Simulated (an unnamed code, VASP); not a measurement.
## EuMg2Fe: VASP beside the unnamed code

```xyz
4
Lattice="4.8418 0.0000 0.0000 -2.4209 4.1931 0.0000 0.0000 0.0000 5.1378" Properties=species:S:1:pos:R:3 pbc="T T T"
Eu    0.0000    0.0000    2.5689
Fe    0.0000    0.0000    0.0000
Mg    0.0000    2.7954    0.1108
Mg    2.4209    1.3977    5.0271
```

The cell comes from a database or a generator and needn't be the stable form of this composition.

Alike in both runs: task single point; functional PBE; k mesh 6 × 6 × 5; occupations gaussian, width 0.02 eV; collinear spin, ferromagnetic start.

```csv
,VASP,unnamed code
version,VASP 6.6.1,unnamed code
potentials or method,"VASP PAW PBE potentials, release 64 (Eu, Fe_pv, Mg_pv)",unnamed-code PAW
plane-wave cutoff (eV),520,420
valence electrons in the cell,47,53
```

|  | VASP | unnamed code | unnamed code less VASP |
| --- | --- | --- | --- |
| gap on the k mesh at the Fermi level (eV) | none | none | - |
| pressure (GPa) | -2.2 | -0.2 | +1.92 |
| largest component of the traceless stress (GPa) | 0.40 | 1.21 | +0.815 |
| rms of the force components (eV/Å) | 0.025 | 0.022 | -0.0032 |
| net moment per atom (μB) | 1.99 | 1.31 | -0.674 |
| size of the moment on the site where the two differ most (μB) | 1.07 | 2.01 | +0.930 |

The net moments differ so much that the two runs ended in different magnetic states, which moves the other rows too. Site moments also hang on the region over which each program counts them. Atom by atom the forces differ by 0.015 eV/Å (rms over components). A gap of «none» marks a metal or a gap that the smearing closes. The two sets of potentials don't hold the same shells in valence.

Caveats: spin-orbit coupling is left out, which moves the levels of the heavy elements; without U or exact exchange the f levels are misplaced, which can close gaps and shift moments and volumes; the starting moments weren't kept (unnamed code). The state reached can hang on the start; a lower one may exist.

How long it took:

- unnamed code: 6.3 min of wall time on 1 thread of an Intel Xeon at 2.3 GHz, started by `dft run input.yaml --threads 1 --pin off --max-ram 3584MiB --backend cpu --events-out ev --progress --plain --runs-dir out`.

Each time is that of a single run on a host shared with other jobs, which can slow it. A run may also have computed things that aren't shown. The unnamed code was a development build.
